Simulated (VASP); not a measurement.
# HfPbO3 in VASP: further runs

HfPbO3 is run at these levels: PBEsol; tasks: single point.

All numbers are computed with VASP 6.6.1; they aren't measurements. Logs are shortened: lines on timing, memory, paths and dates and some standing lists are left out, and cuts for length are marked.

## Step 1: The cell of the first run

Symmetry: Pm-3m, No. 221, cubic system. The conventional cell has a = 4.155 Å, b = 4.155 Å, c = 4.155 Å, α = 90.00°, β = 90.00°, γ = 90.00°. Hf (site symmetry m-3m) has 6 O at 2.08 Å within 2.8 Å. Within 3.9 Å of Pb (site symmetry m-3m) lie 12 O at 2.94 Å and 8 Hf at 3.60 Å. Within 2.8 Å of O (site symmetry 4/mmm) lie 2 Hf at 2.08 Å.

## Step 2: Single point, PBEsol

INCAR reads:

```
SYSTEM = HfPbO3
ALGO = Normal ; EDIFF = 1E-6
ENCUT = 520 ; GGA = PS
ISIF = 2 ; ISMEAR = -1
LASPH = .TRUE. ; LCHARG = .TRUE.
LELF = .TRUE. ; LREAL = .FALSE.
LVHAR = .TRUE. ; LWAVE = .FALSE.
NBANDS = 29 ; NELM = 100
PREC = Accurate ; SIGMA = 0.05
```

KPOINTS reads:

```
k-points
0
G
  5 5 5
  0 0 0
```

POSCAR reads:

```
HfPbO3
1.0
    4.1554810000      0.0000000000      0.0000000000
    0.0000000000      4.1554810000      0.0000000000
    0.0000000000      0.0000000000      4.1554810000
Hf Pb O
1 1 3
Direct
    0.5000000000      0.5000000000      0.5000000000
    0.0000000000      0.0000000000      0.0000000000
    0.0000000000      0.5000000000      0.5000000000
    0.5000000000      0.0000000000      0.5000000000
    0.5000000000      0.5000000000      0.0000000000
```

Potentials or basis: VASP PAW PBE potentials, release 64 (Hf_pv, Pb_d, O).

Started as:

```bash
> cat potpaw_PBE.64/Hf_pv/POTCAR potpaw_PBE.64/Pb_d/POTCAR potpaw_PBE.64/O/POTCAR > POTCAR
> mpirun -np 1 vasp_std > vasp.out
```

OUTCAR:

```text
SYSTEM = HfPbO3
   EDIFF = 1E-6
   ENCUT = 520
   GGA = PS
   ISIF = 2
   ISMEAR = -1
   LASPH = .TRUE.
   LREAL = .FALSE.
   NELM = 100
   PREC = Accurate

 ion  position               nearest neighbor table
   1  0.500  0.500  0.500-   3 2.08   4 2.08   5 2.08   5 2.08   4 2.08   3 2.08   2 3.60   2 3.60
                             2 3.60   2 3.60   2 3.60   2 3.60   2 3.60   2 3.60
   2  0.000  0.000  0.000-   3 2.94   4 2.94   5 2.94   3 2.94   4 2.94   3 2.94   5 2.94   3 2.94
                             4 2.94   5 2.94   4 2.94   5 2.94   1 3.60   1 3.60   1 3.60   1 3.60
   3  0.000  0.500  0.500-   1 2.08   1 2.08   2 2.94   2 2.94   2 2.94   2 2.94
   4  0.500  0.000  0.500-   1 2.08   1 2.08   2 2.94   2 2.94   2 2.94   2 2.94
   5  0.500  0.500  0.000-   1 2.08   1 2.08   2 2.94   2 2.94   2 2.94   2 2.94

  LATTYP: Found a simple cubic cell.
 ALAT       =     4.1554810000

  Lattice vectors:

 A1 = (   4.1554810000,   0.0000000000,   0.0000000000)
 A2 = (   0.0000000000,   4.1554810000,   0.0000000000)
 A3 = (   0.0000000000,   0.0000000000,   4.1554810000)

Analysis of symmetry for initial positions (statically):
=====================================================================
 Subroutine PRICEL returns:
 Original cell was already a primitive cell.

 Routine SETGRP: Setting up the symmetry group for a
 simple cubic supercell.

 Subroutine GETGRP returns: Found 48 space group operations
 (whereof 48 operations were pure point group operations)
 out of a pool of 48 trial point group operations.

The static configuration has the point symmetry O_h .

Analysis of symmetry for dynamics (positions and initial velocities):
=====================================================================
 Subroutine PRICEL returns:
 Original cell was already a primitive cell.

 Routine SETGRP: Setting up the symmetry group for a
 simple cubic supercell.

 Subroutine GETGRP returns: Found 48 space group operations
 (whereof 48 operations were pure point group operations)
 out of a pool of 48 trial point group operations.

The dynamic configuration has the point symmetry O_h .

 Subroutine INISYM returns: Found 48 space group operations
 (whereof 48 operations are pure point group operations),
 and found     1 'primitive' translations

----------------------------------------------------------------------------------------

[... 83 lines left out ...]
   EDIFF  = 0.1E-05   stopping-criterion for ELM
   LREAL  =      F    real-space projection
   EDIFFG = 0.1E-04   stopping-criterion for IOM
   NSW    =      0    number of steps for IOM
   IBRION =     -1    ionic relax: 0-MD 1-quasi-New 2-CG
   NFREE  =      0    steps in history (QN), initial steepest desc. (CG)
   ISIF   =      2    stress and relaxation
   ISYM   =      2    0-nonsym 1-usesym 2-fastsym
   POTIM  = 0.5000    time-step for ionic-motion
   TEBEG  =    0.0;   TEEND  =   0.0 temperature during run
   PSTRESS=    0.0 pullay stress
   NELECT =      42.0000    total number of electrons
   NUPDOWN=      -1.0000    fix difference up-down
   EMIN   =  10.00;   EMAX   =-10.00  energy-range for DOS
   EFERMI =   0.00;   METHOD = LEGACY
   ISMEAR =    -1;   SIGMA  =   0.05  broadening in eV -4-tet -1-fermi 0-gaus
   EFERMI_NEDOS =   21; number of points for ismear=-14 and -15
   IALGO  =     38    algorithm
   IMIX   =      4    mixing-type and parameters
     AMIX     =   0.40;   BMIX     =  1.00
     AMIX_MAG =   1.60;   BMIX_MAG =  1.00
  volume/ion in A,a.u.               =      14.35        96.85
  Fermi-wavevector in a.u.,A,eV,Ry     =   1.369420  2.587828 25.515152  1.875311
  Thomas-Fermi vector in A             =   2.495297
   LORBIT       =      0    0 simple, 1 ext, 2 COOP (PROOUT), +10 PAW based schemes
   GGA     = PS    functional components
   LHFCALC =     F    Hartree Fock is set to
   AEXX    =    0.0000 exact exchange contribution
   IVDW    =     0    specifies the selected vdW correction
   LEPSILON=     F    determine dielectric tensor
   LRPA    =     F    only Hartree local field effects (RPA)
 non-spin polarized calculation
  energy-cutoff  :      520.00
  volume of cell :       71.76
 maximum number of plane-waves:      1947
 NGX is ok and might be reduce to    32
   NGX = 15   NGY = 15   NGZ = 15

 number of electron      42.0000007 magnetization

 Free energy of the ion-electron system (eV)
  ---------------------------------------------------
  ext. energy  EPLUGINS =         0.00000000
  ---------------------------------------------------
  free energy    TOTEN  =       -43.00744941 eV

  energy without entropy =      -43.00744941  energy(sigma->0) =      -43.00744941

 E-fermi :   4.9584     XC(G=0): -11.2227

 val. band max:        3.7292810290   @ k =   0.4000   0.4000   0.4000
 cond. band min:       6.5751894060   @ k =   0.4000   0.0000   0.0000
 fundamental gap:      2.8459083769
 Fermi energy:         4.9583907266

 k-point     1 :       0.0000    0.0000    0.0000
  band No.  band energies     occupation
      1     -24.8689      2.00000
      2     -24.8689      2.00000
      3     -24.8689      2.00000
      4     -13.1456      2.00000
      5     -12.4540      2.00000
      6     -12.4540      2.00000
[... 309 lines left out ...]
     28      14.8860      0.00000
     29      14.8860      0.00000

------------------------ aborting loop because EDIFF is reached ----------------------------------------

  FORCE on cell =-STRESS in cart. coord.  units (eV):
  Direction    XX          YY          ZZ          XY          YZ          ZX
  --------------------------------------------------------------------------------------
  -------------------------------------------------------------------------------------
  Total       -2.6424877     -2.6424877     -2.6424877     -0.0000000      0.0000000     -0.0000000
  in kB      -59.0010371    -59.0010371    -59.0010371     -0.0000000      0.0000000     -0.0000000
  external PRESSURE =     -59.0010371 kB  Pullay stress =       0.0000000 kB

 VOLUME and BASIS-vectors are now :
 -----------------------------------------------------------------------------
  energy-cutoff  :      520.00
  volume of cell :       71.76
      direct lattice vectors                 reciprocal lattice vectors
     4.155481000  0.000000000  0.000000000     0.240646029  0.000000000  0.000000000
     0.000000000  4.155481000  0.000000000     0.000000000  0.240646029  0.000000000
     0.000000000  0.000000000  4.155481000     0.000000000  0.000000000  0.240646029

 POSITION                                       TOTAL-FORCE (eV/Angst)
 -----------------------------------------------------------------------------------
      2.07774      2.07774      2.07774         0.000000      0.000000      0.000000
      0.00000      0.00000      0.00000         0.000000      0.000000      0.000000
      0.00000      2.07774      2.07774         0.000000      0.000000      0.000000
      2.07774      0.00000      2.07774         0.000000      0.000000      0.000000
      2.07774      2.07774      0.00000         0.000000      0.000000      0.000000
 -----------------------------------------------------------------------------------
    total drift:                                0.000000     -0.000000     -0.000000

  FREE ENERGIE OF THE ION-ELECTRON SYSTEM (eV)
  ---------------------------------------------------
  free  energy   TOTEN  =       -43.0074494137 eV

  energy  without entropy=      -43.0074494137  energy(sigma->0) =      -43.00744941
```

Wall time 37 s (1 thread of AMD EPYC 7R13, shared host); peak memory 0.15 GiB.

Results:

- Free energy: -43.0074 eV
- Pressure: -5.9 GPa
- Band gap on the k mesh: 2.85 eV, indirect (least direct gap 3.06 eV)

Caveat: the PAW data sets were made with another functional, which shifts forces and pressure a little; spin-orbit coupling is left out, which moves the levels of the heavy elements. A k mesh can miss the band edges.

## Step 3: Single point, PBEsol

INCAR reads:

```
PREC = Accurate
ENCUT = 520
EDIFF = 1E-6
ISMEAR = -1
SIGMA = 0.05
LREAL = F
LASPH = T
NELM = 80
ALGO = Normal
ISIF = 2
LWAVE = F
LCHARG = F
GGA = PS
NBANDS = 29
```

KPOINTS reads:

```
regular mesh
0
Gamma
  5 5 5
```

POSCAR: that of step 2 with these lines changed.

```diff
@@ -2,5 +2,5 @@
 1.0
-    4.1554810000      0.0000000000      0.0000000000
-    0.0000000000      4.1554810000      0.0000000000
-    0.0000000000      0.0000000000      4.1554810000
+    4.1554810000     -0.0623322150     -0.0623322150
+   -0.0623322150      4.1554810000     -0.0623322150
+   -0.0623322150     -0.0623322150      4.1554810000
 Hf Pb O
```

Potentials or basis: VASP PAW PBE potentials, release 64 (Hf_pv, Pb_d, O).

Started as:

```bash
> cat potpaw_PBE.64/Hf_pv/POTCAR potpaw_PBE.64/Pb_d/POTCAR potpaw_PBE.64/O/POTCAR > POTCAR
> mpirun -np 1 vasp_std > vasp.out
```

It took 52 s on 1 thread of AMD EPYC 7R13, shared host; peak memory 0.17 GiB.

It converged, with:

| Quantity | Value |
| --- | --- |
| Free energy | -42.9658 eV |
| Pressure | -5.8 GPa |
| Band gap on the k mesh | 2.77 eV, indirect (least direct gap 3.01 eV) |

Stress tensor (GPa, compression positive):
```
-5.80  2.15  2.15
 2.15 -5.80  2.15
 2.15  2.15 -5.80
```

Levels at points of the mesh, in eV from the valence-band top:
| k point | band 17 | band 18 | band 19 | band 20 | band 21 | band 22 | band 23 | band 24 | band 25 | band 26 |
| --- | --- | --- | --- | --- | --- | --- | --- | --- | --- | --- |
| (0.00, 0.00, 0.00) | -0.88 | -0.88 | -0.40 | -0.40 | -0.31 | 4.11 | 4.22 | 4.22 | 6.43 | 6.43 |

Caveat: the PAW data sets were made with another functional, which shifts forces and pressure a little; spin-orbit coupling is left out, which moves the levels of the heavy elements. A k mesh can miss the band edges.

## Step 4: Single point, PBEsol

INCAR reads:

```
SYSTEM = HfPbO3
  ALGO = Normal
  EDIFF = 1E-7
  ENCUT = 520
  GGA = PS
  ISIF = 2
  ISMEAR = -1
  LASPH = .True.
  LCHARG = .True.
  LELF = .True.
  LREAL = .False.
  LVHAR = .True.
  LWAVE = .False.
  NBANDS = 29
  NELM = 80
  PREC = Accurate
  SIGMA = 0.05
```

KPOINTS reads:

```
k-points
0
Gamma
  5 5 5
  0 0 0
```

POSCAR: that of step 3 with these lines changed.

```diff
@@ -2,5 +2,5 @@
 1.0
-    4.1554810000     -0.0623322150     -0.0623322150
-   -0.0623322150      4.1554810000     -0.0623322150
-   -0.0623322150     -0.0623322150      4.1554810000
+    4.1554810000     -0.0415548100     -0.0415548100
+   -0.0415548100      4.1554810000     -0.0415548100
+   -0.0415548100     -0.0415548100      4.1554810000
 Hf Pb O
```

Started as:

```bash
> cat potpaw_PBE.64/Hf_pv/POTCAR potpaw_PBE.64/Pb_d/POTCAR potpaw_PBE.64/O/POTCAR > POTCAR
> mpirun -np 1 vasp_std > vasp.out
```

It took 63 s on 1 thread of AMD EPYC 7R13, shared host; peak memory 0.17 GiB.

Results (log left out):

| Property | Result |
| --- | --- |
| Free energy | -42.9890 eV |
| Pressure | -5.9 GPa |
| Band gap on the k mesh | 2.81 eV, indirect (least direct gap 3.04 eV) |

Stress tensor (GPa, compression positive):
```
-5.85  1.42  1.42
 1.42 -5.85  1.42
 1.42  1.42 -5.85
```

Levels at points of the mesh, in eV from the valence-band top:
```csv
k point,band 17,band 18,band 19,band 20,band 21,band 22,band 23,band 24,band 25,band 26
"(0.00, 0.00, 0.00)",-0.87,-0.87,-0.40,-0.40,-0.33,4.15,4.23,4.23,6.46,6.46
```

Caveat: the PAW data sets were made with another functional, which shifts forces and pressure a little; spin-orbit coupling is left out, which moves the levels of the heavy elements.

## Step 5: Single point, PBEsol

INCAR reads:

```
SYSTEM = HfPbO3
ALGO = Normal
EDIFF = 1E-6
ENCUT = 520
GGA = PS
ISIF = 2
ISMEAR = -1
LASPH = .TRUE.
LCHARG = .FALSE.
LREAL = .FALSE.
LWAVE = .FALSE.
NBANDS = 29
NELM = 100
PREC = Accurate
SIGMA = 0.05
```

KPOINTS reads:

```
k-points
0
G
  5 5 5
  0 0 0
```

POSCAR: that of step 4 with these lines changed.

```diff
@@ -2,5 +2,5 @@
 1.0
-    4.1554810000     -0.0415548100     -0.0415548100
-   -0.0415548100      4.1554810000     -0.0415548100
-   -0.0415548100     -0.0415548100      4.1554810000
+    4.1554810000     -0.0207774050     -0.0207774050
+   -0.0207774050      4.1554810000     -0.0207774050
+   -0.0207774050     -0.0207774050      4.1554810000
 Hf Pb O
```

Started as:

```bash
> cat potpaw_PBE.64/Hf_pv/POTCAR potpaw_PBE.64/Pb_d/POTCAR potpaw_PBE.64/O/POTCAR > POTCAR
> mpirun -np 1 vasp_std > vasp.out
```

Wall time 58 s (1 thread of AMD EPYC 7R13, shared host); peak memory 0.17 GiB.

The run converged. Its results:

```
Free energy            : -43.0028 eV
Pressure               : -5.9 GPa
Band gap on the k mesh : 2.83 eV, indirect (least direct gap 3.06 eV)
```

Stress tensor (GPa, compression positive):
```
-5.89  0.71  0.71
 0.71 -5.89  0.71
 0.71  0.71 -5.89
```

Levels at points of the mesh, in eV from the valence-band top:
| k point | band 19 | band 20 | band 21 | band 22 | band 23 | band 24 |
| --- | --- | --- | --- | --- | --- | --- |
| (0.00, 0.00, 0.00) | -0.38 | -0.38 | -0.35 | 4.19 | 4.23 | 4.23 |

Caveat: the PAW data sets were made with another functional, which shifts forces and pressure a little; spin-orbit coupling is left out, which moves the levels of the heavy elements. A k mesh can miss the band edges.

## Step 6: Summary

| cell | gap on the mesh (eV) | pressure (GPa) |
| --- | --- | --- |
| a = 4.155 Å, 5 atoms | 2.85 | -5.9 |
| a = 4.156 Å, angles 91.7°, 5 atoms | 2.77 | -5.8 |
| a = 4.156 Å, angles 91.1°, 5 atoms | 2.81 | -5.9 |
| a = 4.156 Å, angles 90.6°, 5 atoms | 2.83 | -5.9 |

Alike in all rows: task single point; level PBEsol; potentials or basis VASP PAW PBE potentials, release 64 (Hf_pv, Pb_d, O); no spin polarisation; k mesh 5 × 5 × 5; cutoff (eV) 520; smearing fermi-dirac 0.05 eV.

Caveats: the PAW data sets were made with another functional, which shifts forces and pressure a little; spin-orbit coupling is left out, which moves the levels of the heavy elements.

Absolute energies hang on the potentials; compare differences alone.
